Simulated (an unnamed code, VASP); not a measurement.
**AlAs: VASP beside the unnamed code**

Wanted: the spread between two codes on one cell, functional and k mesh. The cell comes out of the VASP series on this material, whose earlier steps may have relaxed, scaled or displaced it; both programs get it as it stands.

Main program and level: unnamed code; plane waves, with VASP 6.6.1 beside it; relaxation of cell and atoms at PBEsol with D3(BJ) and zone-centre phonons at RPBE.

## 1. The starting structure

It takes space group F-43m (No. 216, cubic). Conventional cell: a = 5.631 Å, b = 5.631 Å, c = 5.631 Å, α = 90.00°, β = 90.00°, γ = 90.00°. As has 4 Al at 2.44 Å nearest. Nearest to Al lie 4 As at 2.44 Å. Farther neighbours are not listed.

## 2. The unnamed code: relaxation of cell and atoms, PBEsol with D3(BJ)

The unnamed code runs on its default PAW (the set named soft_2) files.

The relaxed volume is the usual yardstick between codes: its relative difference is about their pressure difference at one cell divided by the bulk modulus.

File input.yaml:

```yaml
crystal:
  lattice:
    - [0.0, 2.8154286491, 2.8154286491]
    - [2.8154286491, 0.0, 2.8154286491]
    - [2.8154286491, 2.8154286491, 0.0]
  atoms:
    - { symbol: As, position: [0.75, 0.75, 0.75] }
    - { symbol: Al, position: [0.0, 0.0, 0.0] }
hamiltonian:
  xc: pbesol
  pseudopotentials: { kind: paw }
  dispersion: d3bj
kpoints:
  mp_grid: { grid: [10, 10, 10] }
scf:
  occupations: { method: gaussian, width: 0.03 }
relax:
  f_tol: 0.01
  max_steps: 60
  cell: { stress_tol: 0.05 }
output:
  forces: true
  stress: true
  write_density: true
  write_potential: true
  elf: true
  volumetric_format: npy
```

The run is started by

```
> dft run input.yaml --threads 4 --pin off --max-ram 9216MiB --backend cpu --events-out ev --progress --plain --runs-dir out
```

Numbers of over 12 decimals in the logs are rounded to 6 here.

The log of the run:

```text
Engine: dft, aarch64-unknown-linux-gnu
Pseudopotentials: kind: paw
Pseudopotential: As, paw, valence charge 15, recommended cutoff 420 eV (normal), As.paw
Pseudopotential: Al, paw, valence charge 3, recommended cutoff 420 eV (normal), Al.paw
Functional definition: PBEsol
  exchange = pbesol_x
  correlation = pbesol_c
Crystal: 2 atoms, lattice volume = 44.634 Å³
Basis set: ecut = 420 eV, 893 PW (Γ), exchange–correlation on 54×54×54 points (8 copies of the dense FFT grid, shifted against one another)
Bands: 13, of which v1, the nominal top of the filled ones, is band 9 counted from 1 (8 counted from 0)
Symmetry: 24 space group operations
Space group: F-43m (ITA 216), of the structure as read, at distance tolerance 3.5e-5 Å
k-points: 47 of 1000 (time reversal used)
Non-local potential: As, projectors of the file, l = 0: 2, l = 1: 2, l = 2: 3, l = 3: 1
Non-local potential: Al, projectors of the file, l = 0: 2, l = 1: 2, l = 2: 1
PAW form: soft (Blöchl's): semilocal exchange-correlation on the pseudo side does not see the compensation charge
PAW frozen core: As, regenerated for the run's functional, and the local potential with it (the file was generated under x = pbe(κ = 0.804, μ = 0.219515), c = pbe(β = 0.066725))
PAW frozen core: Al, regenerated for the run's functional, and the local potential with it (the file was generated under x = pbe(κ = 0.804, μ = 0.219515), c = pbe(β = 0.066725))
PAW one-centre angular grid: As, 590 points (default); XC on 64 Gauss nodes
PAW one-centre angular grid: Al, 110 points (default); XC on 64 Gauss nodes
Initial density: superposition of atomic densities (neutral atoms: chi_scale 0, normalization atom), corrected by the library's trained network
Initial wavefunctions: pseudopotential atomic-orbital guess
Functional: x = pbesol(κ = 0.804, μ = 0.123457), c = pbesol(β = 0.046)
SCF iter   1: F=—  HF=-5339.023688 eV  |F-HF|=—  |Δ(HF+E_count)|=         —  Δρ=2.72e-3  dr2=5.66e-3  ethr=1.77e-3  ⟨swp⟩=5.9  Hψ=3748  notcnv=0
preconditioner: auto → none  [insulator: Δε(μ)=1.265 eV  Ē_g=9.939 eV  σ=0.030 eV  W_gap=1.00  n_scr=14 (ndim 8)  ℏωp=15.7 eV  f_vac=0.004  D(μ)=0.00/eV (n_scr^D=0)  ε∞_Penn≈3.5]
SCF iter   2: F=—  HF=-5339.022015 eV  |F-HF|=—  |Δ(HF+E_count)|=   1.67e-3  Δρ=1.09e-3  dr2=5.18e-4  ethr=3.15e-5  ⟨swp⟩=2.6  Hψ=1369  notcnv=0
SCF iter   3: F=—  HF=-5339.022021 eV  |F-HF|=—  |Δ(HF+E_count)|=   5.57e-6  Δρ=3.47e-4  dr2=4.82e-5  ethr=2.88e-6  ⟨swp⟩=1.9  Hψ=783  notcnv=0
SCF iter   4: F=—  HF=-5339.022002 eV  |F-HF|=—  |Δ(HF+E_count)|=   1.86e-5  Δρ=7.73e-5  dr2=1.45e-6  ethr=2.68e-7  ⟨swp⟩=2.8  Hψ=972  notcnv=0
SCF iter   5: F=—  HF=-5339.022003 eV  |F-HF|=—  |Δ(HF+E_count)|=   7.02e-7  Δρ=8.97e-6  dr2=2.09e-8  ethr=8.06e-9  ⟨swp⟩=2.0  Hψ=1008  notcnv=0
SCF iter   6: F=-5339.022003 eV  HF=-5339.022003 eV  |F-HF|=3.63e-9  |Δ(HF+E_count)|=   6.45e-8  Δρ=2.97e-6  dr2=2.50e-9  ethr=1.16e-10  ⟨swp⟩=7.0  Hψ=3305  notcnv=0
SCF 1 converged in 6 iterations: F = -5339.022003 eV  dr2 = 2.50e-9
  greatest PAW one-centre occupation: 0.999 electrons in one spin orbital (limit 2), on the As atom at site 0 (counted from 0), in its partial waves of l = 2
relax step   1: F+E_penalty+E_count = -5339.02200279 eV  Δ(F+E_penalty+E_count) = +0.000e0 eV  max|allowed force component| = 1.087e-16 eV/Å  Δτ_max = 0.0000 Å  P = -0.296 GPa  Ω = 44.634 Å³  (6 SCF iters, dr2 threshold 1.00e-7 eV, accepted)
[...]
relax step   2: F+E_penalty+E_count = -5339.02218607 eV  Δ(F+E_penalty+E_count) = -1.833e-4 eV  max|allowed force component| = 2.053e-17 eV/Å  Δτ_max = 0.0000 Å  P = -0.042 GPa  Ω = 44.485 Å³  energy of the carried Pulay correction = +2.617e-5 eV  (3 SCF iters, dr2 threshold 2.00e-7 eV, accepted)
[...]
relax step   3: F+E_penalty+E_count = -5339.02215582 eV  Δ(F+E_penalty+E_count) = +3.025e-5 eV  max|allowed force component| = 1.677e-17 eV/Å  Δτ_max = 0.0000 Å  P = -0.042 GPa  Ω = 44.485 Å³  stress off target by 4.20e-2 GPa  SCF on the basis re-selected at this cell (its energy is not comparable with the rows above)  (6 SCF iters)
basis re-selected at this cell: Δ(F+E_penalty+E_count) = +3.025e-5 eV, ΔP = -0.000 GPa vs the last step (what re-selecting the basis moved, of the pressure what is left beyond the Pulay correction that the steps carried, after the strain that the cell walked since its last selection, with what the two solves' SCF thresholds leave and, on support functions, any second-order correction that the steps lacked; it is no m [...]
SCF converged after 6 iterations
Free energy (F): -5339.022156 eV
Harris-Foulkes:  -5339.022156 eV  (|F-HF|=0.00e0)
Internal energy: -5339.022156 eV  (E = F + TS)
E sigma→0 (E₀):  -5339.022156 eV
Fermi energy:    7.133382 eV
--- Per-component energies (eV) ---
  E_band       = -265.096768
  E_kinetic    = 127.316282
  E_local      = -2101.032909  (includes V_loc(G=0)·N_el)
  E_nonlocal   = -657.560233
  E_hartree    = 1124.140702
  E_xc         = -118.303955
  E_vxc        = -108.748448  (∫ρ·V_xc dr)
  E_paw        = -2248.268771  (= ΣΔE_a)
  E_vpaw       = 226.647130  (= ΣTr[D̂ρ^β])
  E_aug_tail   = 0.000004  (compensation charges beyond the density's cutoff)
  E_ewald      = -1465.712856
  E_disp       = -0.585988  (pairwise vdW)
  E_core_change = 0.985568  (= ΣΔE_core)
  E_smearing   = -0.000000  (= −TS)
  E_closure    = -0.000000  (closes the sum)
  Σ components = -5339.022156   (vs F -5339.022156, Δ=0.00e0)
--- Forces (eV/Å), atoms counted from 1 ---
  atom   1  As     0.00000000     0.00000000    -0.00000000
  atom   2  Al     0.00000000    -0.00000000     0.00000000
  max |Σ_I F_I| component: 3.12e-17 eV/Å
--- Stress (GPa, compression-positive) ---
       -0.042039      -0.000000      -0.000000
       -0.000000      -0.042039       0.000000
       -0.000000       0.000000      -0.042039
  P = ⅓ Tr σ = -0.0420 GPa (-0.420 kbar)
--- Band table (eV; the first three rows and the last of 47) ---
  k-point 0: bands = [... 5 lower, -5.5125, 6.4844, 6.4844, 6.4844, 8.5975, 10.7927, 10.7927, 10.7927]
  k-point 1: bands = [... 5 lower, -5.4115, 5.4390, 6.3749, 6.3749, 9.2311, 10.9880, 10.9880, 10.9997]
  k-point 2: bands = [... 5 lower, -5.1217, 3.8194, 6.1288, 6.1288, 9.2783, 11.3355, 11.3355, 12.2062]
  k-point 46: bands = [... 5 lower, -3.4497, 1.3077, 3.3034, 3.6240, 10.1529, 11.2471, 12.8782, 13.5428]
--- Relaxed structure (2 steps of the walk, 2 accepted, 1 SCFs on fresh bases) ---
  F+E_penalty+E_count = -5339.02215582 eV   max|allowed force component| = 1.677e-17 eV/Å   (the final SCF, on the basis selected at the relaxed cell)
  cell:  # Å, volume = 44.4848 Å³
    - [0, 2.812293, 2.812293]
    - [2.812293, 0, 2.812293]
    - [2.812293, 2.812293, 0]
  atoms:
    - { symbol: As, position: [0.75, 0.75, 0.75] }
    - { symbol: Al, position: [0, 0, 0] }
```

It took 2.4 s on 4 threads of Arm Neoverse V1, shared host; peak memory 0.36 GiB.

## 3. VASP: relaxation of cell and atoms, PBEsol with D3(BJ)

The same cell, functional, mesh and smearing now go to VASP, with its own data sets and cutoff.

Lines of VASP's logs that name or quote its potential files are left out.

File INCAR:

```
SYSTEM = AlAs
PREC = Accurate
ENCUT = 450
EDIFF = 1E-07
NELM = 100
ISMEAR = 0
SIGMA = 0.03
LREAL = .FALSE.
ALGO = Normal
GGA = PS
IVDW = 12
NBANDS = 10
LORBIT = 11
LWAVE = .FALSE.
LCHARG = .FALSE.
KPAR = 8
IBRION = 2
NSW = 50
ISIF = 3
EDIFFG = -0.002
```

File POSCAR:

```
AlAs
1.0
    0.0000000000      2.8154286491      2.8154286491
    2.8154286491      0.0000000000      2.8154286491
    2.8154286491      2.8154286491      0.0000000000
As Al
1 1
Direct
    0.7500000000      0.7500000000      0.7500000000
    0.0000000000      0.0000000000      0.0000000000
```

File KPOINTS:

```
Automatic mesh
0
Gamma
10 10 10
0 0 0
```

PAW data sets: As and Al (PBE family, release 64).

The run is started by

```
> mpirun -np 8 vasp_std
```

The log of the run:

```text
[banner, memory and clock lines left out]
running    8 mpi-ranks, on    1 nodes
 distrk:  each k-point on    1 cores,    8 groups
 distr:  one band on    1 cores,    1 groups

 POSCAR found type information on POSCAR AsAl
 POSCAR found :  2 types and       2 ions
|                                                                             |
|           W    W    AA    RRRRR   N    N  II  N    N   GGGG   !!!           |
|           W    W   A  A   R    R  NN   N  II  NN   N  G    G  !!!           |
|           W    W  A    A  R    R  N N  N  II  N N  N  G       !!!           |
|           W WW W  AAAAAA  RRRRR   N  N N  II  N  N N  G  GGG   !            |
|           WW  WW  A    A  R   R   N   NN  II  N   NN  G    G                |
|           W    W  A    A  R    R  N    N  II  N    N   GGGG   !!!           |
|                                                                             |
|     For optimal performance we recommend to set                             |
|       NCORE = 2 up to number-of-cores-per-socket                            |
|     NCORE specifies how many cores store one orbital (NPAR=cpu/NCORE).      |
|     This setting can greatly improve the performance of VASP for DFT.       |
|     The default, NCORE=1 might be grossly inefficient on modern             |
|     multi-core architectures or massively parallel machines. Do your        |
|     Unfortunately you need to use the default for GW and RPA                |
|     calculations (for HF NCORE is supported but not extensively tested      |
|     yet).                                                                   |
|                                                                             |

|                                                                             |
|               ----> ADVICE to this user running VASP <----                  |
|                                                                             |
|     You enforced a specific xc type in the INCAR file but a different       |
|     [... a line on the potential file left out ...]
|     I HOPE YOU KNOW WHAT YOU ARE DOING!                                     |
|                                                                             |

 LDA part: xc-table for (Slater+PW92), standard interpolation
 POSCAR, INCAR and KPOINTS ok, starting setup
 FFT: planning ... GRIDC
 FFT: planning ... GRID_SOFT
 FFT: planning ... GRID
 WAVECAR not read
 entering main loop
       N       E                     dE             d eps       ncg     rms          rms(c)
DAV:   1     0.113899765566E+02    0.11390E+02   -0.27753E+03   956   0.529E+02
DAV:   2    -0.951444620694E+01   -0.20904E+02   -0.19918E+02  1232   0.839E+01
DAV:   3    -0.103249634993E+02   -0.81052E+00   -0.80948E+00  1178   0.173E+01
DAV:   4    -0.103303518011E+02   -0.53883E-02   -0.53880E-02  1148   0.166E+00
DAV:   5    -0.103304362564E+02   -0.84455E-04   -0.84455E-04  1096   0.197E-01    0.332E+00
DAV:   6    -0.101077823570E+02    0.22265E+00   -0.35942E-01  1006   0.233E+00    0.190E+00
DAV:   7    -0.100591140746E+02    0.48668E-01   -0.18100E-01  1128   0.176E+00    0.656E-01
DAV:   8    -0.100573947162E+02    0.17194E-02   -0.11101E-02  1006   0.530E-01    0.904E-02
DAV:   9    -0.100574155225E+02   -0.20806E-04   -0.47585E-04  1048   0.128E-01    0.438E-02
DAV:  10    -0.100574586904E+02   -0.43168E-04   -0.55547E-05  1066   0.440E-02    0.686E-03
DAV:  11    -0.100574603917E+02   -0.17013E-05   -0.43462E-06  1158   0.111E-02    0.538E-03
DAV:  12    -0.100574602398E+02    0.15186E-06   -0.18236E-06  1036   0.587E-03    0.325E-03
DAV:  13    -0.100574602418E+02   -0.20046E-08   -0.15869E-07   604   0.198E-03
   1 F= -.10641362E+02 E0= -.10641362E+02  d E =-.106414E+02
 curvature:   0.00 expect dE= 0.000E+00 dE for cont linesearch  0.000E+00
 trial: gam= 0.00000 g(F)=  0.419E-49 g(S)=  0.150E-11 ort = 0.000E+00 (trialstep = 0.100E+01)
 search vector abs. value=  0.101E-09
 reached required accuracy - stopping structural energy minimisation
```

From OUTCAR (step 3):

```text
ion  position               nearest neighbor table
   1  0.750  0.750  0.750-   2 2.44   2 2.44   2 2.44   2 2.44
   2  0.000  0.000  0.000-   1 2.44   1 2.44   1 2.44   1 2.44

  LATTYP: Found a face centered cubic cell.
 ALAT       =     5.6308572982

 Subroutine GETGRP returns: Found 24 space group operations
 (whereof 24 operations were pure point group operations)

The static configuration has the point symmetry T_d .

 Found     47 irreducible k-points:

   k-points           NKPTS =     47   k-points in BZ     NKDIM =     47   number of bands    NBANDS=     10

   dimension x,y,z NGX =    28 NGY =   28 NGZ =   28
   dimension x,y,z NGXF=    56 NGYF=   56 NGZF=   56

   ENCUT  =  450.0 eV  33.07 Ry    5.75 a.u.   6.89  6.89  6.89*2*pi/ulx,y,z

   NELECT =       8.0000    total number of electrons

 k-points in reciprocal lattice and weights: Automatic mesh
   0.00000000  0.00000000  0.00000000       0.001
   0.10000000  0.00000000  0.00000000       0.008
   0.20000000  0.00000000  0.00000000       0.008
   0.30000000  0.00000000  0.00000000       0.008
   0.40000000  0.00000000  0.00000000       0.008
   0.50000000  0.00000000  0.00000000       0.004
   0.10000000  0.10000000  0.00000000       0.006
   0.20000000  0.10000000  0.00000000       0.024
   0.30000000  0.10000000  0.00000000       0.024
[...]
-0.30000000  0.40000000  0.20000000       0.024
  -0.30000000  0.50000000  0.20000000       0.012

 average (electrostatic) potential at core
       1 -49.2770       2 -75.7808

 E-fermi :   4.0932

 k-point     1 :       0.0000    0.0000    0.0000
  band No.  band energies     occupation
      1      -8.0405      2.00000
      2       3.9376      2.00000
      3       3.9376      2.00000
      4       3.9376      2.00000
      5       6.0422      0.00000
      6       8.2273      0.00000
      7       8.2273      0.00000
      8       8.2273      0.00000
      9      12.7372      0.00000
    ...

 k-point     2 :       0.1000    0.0000    0.0000
  band No.  band energies     occupation
      1      -7.9396      2.00000
      2       2.8917      2.00000
      3       3.8278      2.00000
      4       3.8278      2.00000
      5       6.6742      0.00000
      6       8.4226      0.00000
      7       8.4226      0.00000
      8       8.4358      0.00000
      9      12.4757      0.00000
    ...

 k-point     3 :       0.2000    0.0000    0.0000
  band No.  band energies     occupation
      1      -7.6502      2.00000
      2       1.2725      2.00000
      3       3.5812      2.00000
      4       3.5812      2.00000
      5       6.7180      0.00000
      6       8.7704      0.00000
      7       8.7704      0.00000
      8       9.6438      0.00000
      9      12.0852      0.00000
    ...

 Edisp (eV)   -0.58390

  Total      -0.00000    -0.00000    -0.00000     0.00000    -0.00000     0.00000
  in kB      -0.00016    -0.00016    -0.00016     0.00000    -0.00000     0.00000
  external pressure =       -0.00 kB  Pullay stress =        0.00 kB

  energy-cutoff  :      450.00
  volume of cell :       44.63
      direct lattice vectors                 reciprocal lattice vectors
     0.000000000  2.815428649  2.815428649    -0.177592851  0.177592851  0.177592851
     2.815428649  0.000000000  2.815428649     0.177592851 -0.177592851  0.177592851
     2.815428649  2.815428649  0.000000000     0.177592851  0.177592851 -0.177592851

 POSITION                                       TOTAL-FORCE (eV/Angst)
 -----------------------------------------------------------------------------------
      4.22314      4.22314      4.22314         0.000000     -0.000000     -0.000000
      0.00000      0.00000      0.00000        -0.000000      0.000000      0.000000
 -----------------------------------------------------------------------------------
    total drift:                               -0.000000     -0.000000     -0.000000

  FREE ENERGIE OF THE ION-ELECTRON SYSTEM (eV)
  ---------------------------------------------------
  free  energy   TOTEN  =       -10.6413617822 eV

  energy  without entropy=      -10.6413617822  energy(sigma->0) =      -10.64136178

 reached required accuracy - stopping structural energy minimisation

 total charge
# of ion       s       p       d       tot
------------------------------------------
    1        1.197   1.696   0.025   2.917
    2        0.404   0.375   0.000   0.778
--------------------------------------------------
tot          1.600   2.070   0.025   3.695

[... 3 further parts left out ...]
```

CONTCAR:

```
AlAs
   1.00000000000000
     0.0000000000000000    2.8154286490999998    2.8154286490999998
     2.8154286490999998    0.0000000000000000    2.8154286490999998
     2.8154286490999998    2.8154286490999998    0.0000000000000000
  As              Al
     1     1
Direct
     0.7500000000000000    0.7500000000000000    0.7500000000000000
     0.0000000000000000    0.0000000000000000    0.0000000000000000
```

## 4. Differences

Known differences besides the PAW data sets themselves: both relaxations stop at a tolerance, which leaves soft axes loose, and VASP keeps its plane-wave basis; the data sets hold 18 valence electrons in the unnamed code (default PAW (the set named soft_2) files) and 8 in VASP; the cutoff is 420 eV in the unnamed code and 450 eV in VASP; the unnamed code makes its cores anew for this functional, VASP keeps those of its PBE data sets; VASP leaves aspherical gradient terms in its spheres out (LASPH is not set), the unnamed code keeps them; the unnamed code adds a Pulay correction to the stress that steers its cell, VASP none. Total energies have different zeros and are not compared.

Compared:

| quantity | unnamed code | VASP | difference |
| --- | --- | --- | --- |
| volume (Å³) | 44.48 | 44.63 | -0.33 % |
| edge a after relaxation, in the typed setting (Å) | 3.977 | 3.982 | -0.11 % |

The walks stopped with -0.04 GPa left in the unnamed code and 0.00 GPa in VASP; each walk ends within a tolerance, so the volume difference is uncertain by about these residues over the bulk modulus, most in soft cells.

(Part 1 of 2 ends here.)

[Lines on the potential files, build, host, timing and source positions are cut from VASP's logs without a mark.]

[Logs are printed without paths, hosts, clocks, repeated set-up lines and the standing remarks that a program may print on its own settings, such as how far it seeks lower states.]

[Hosts, paths, dates, database ids (printed as entryN), source tags and the programs' standing remarks are cut or masked in the printed files.]
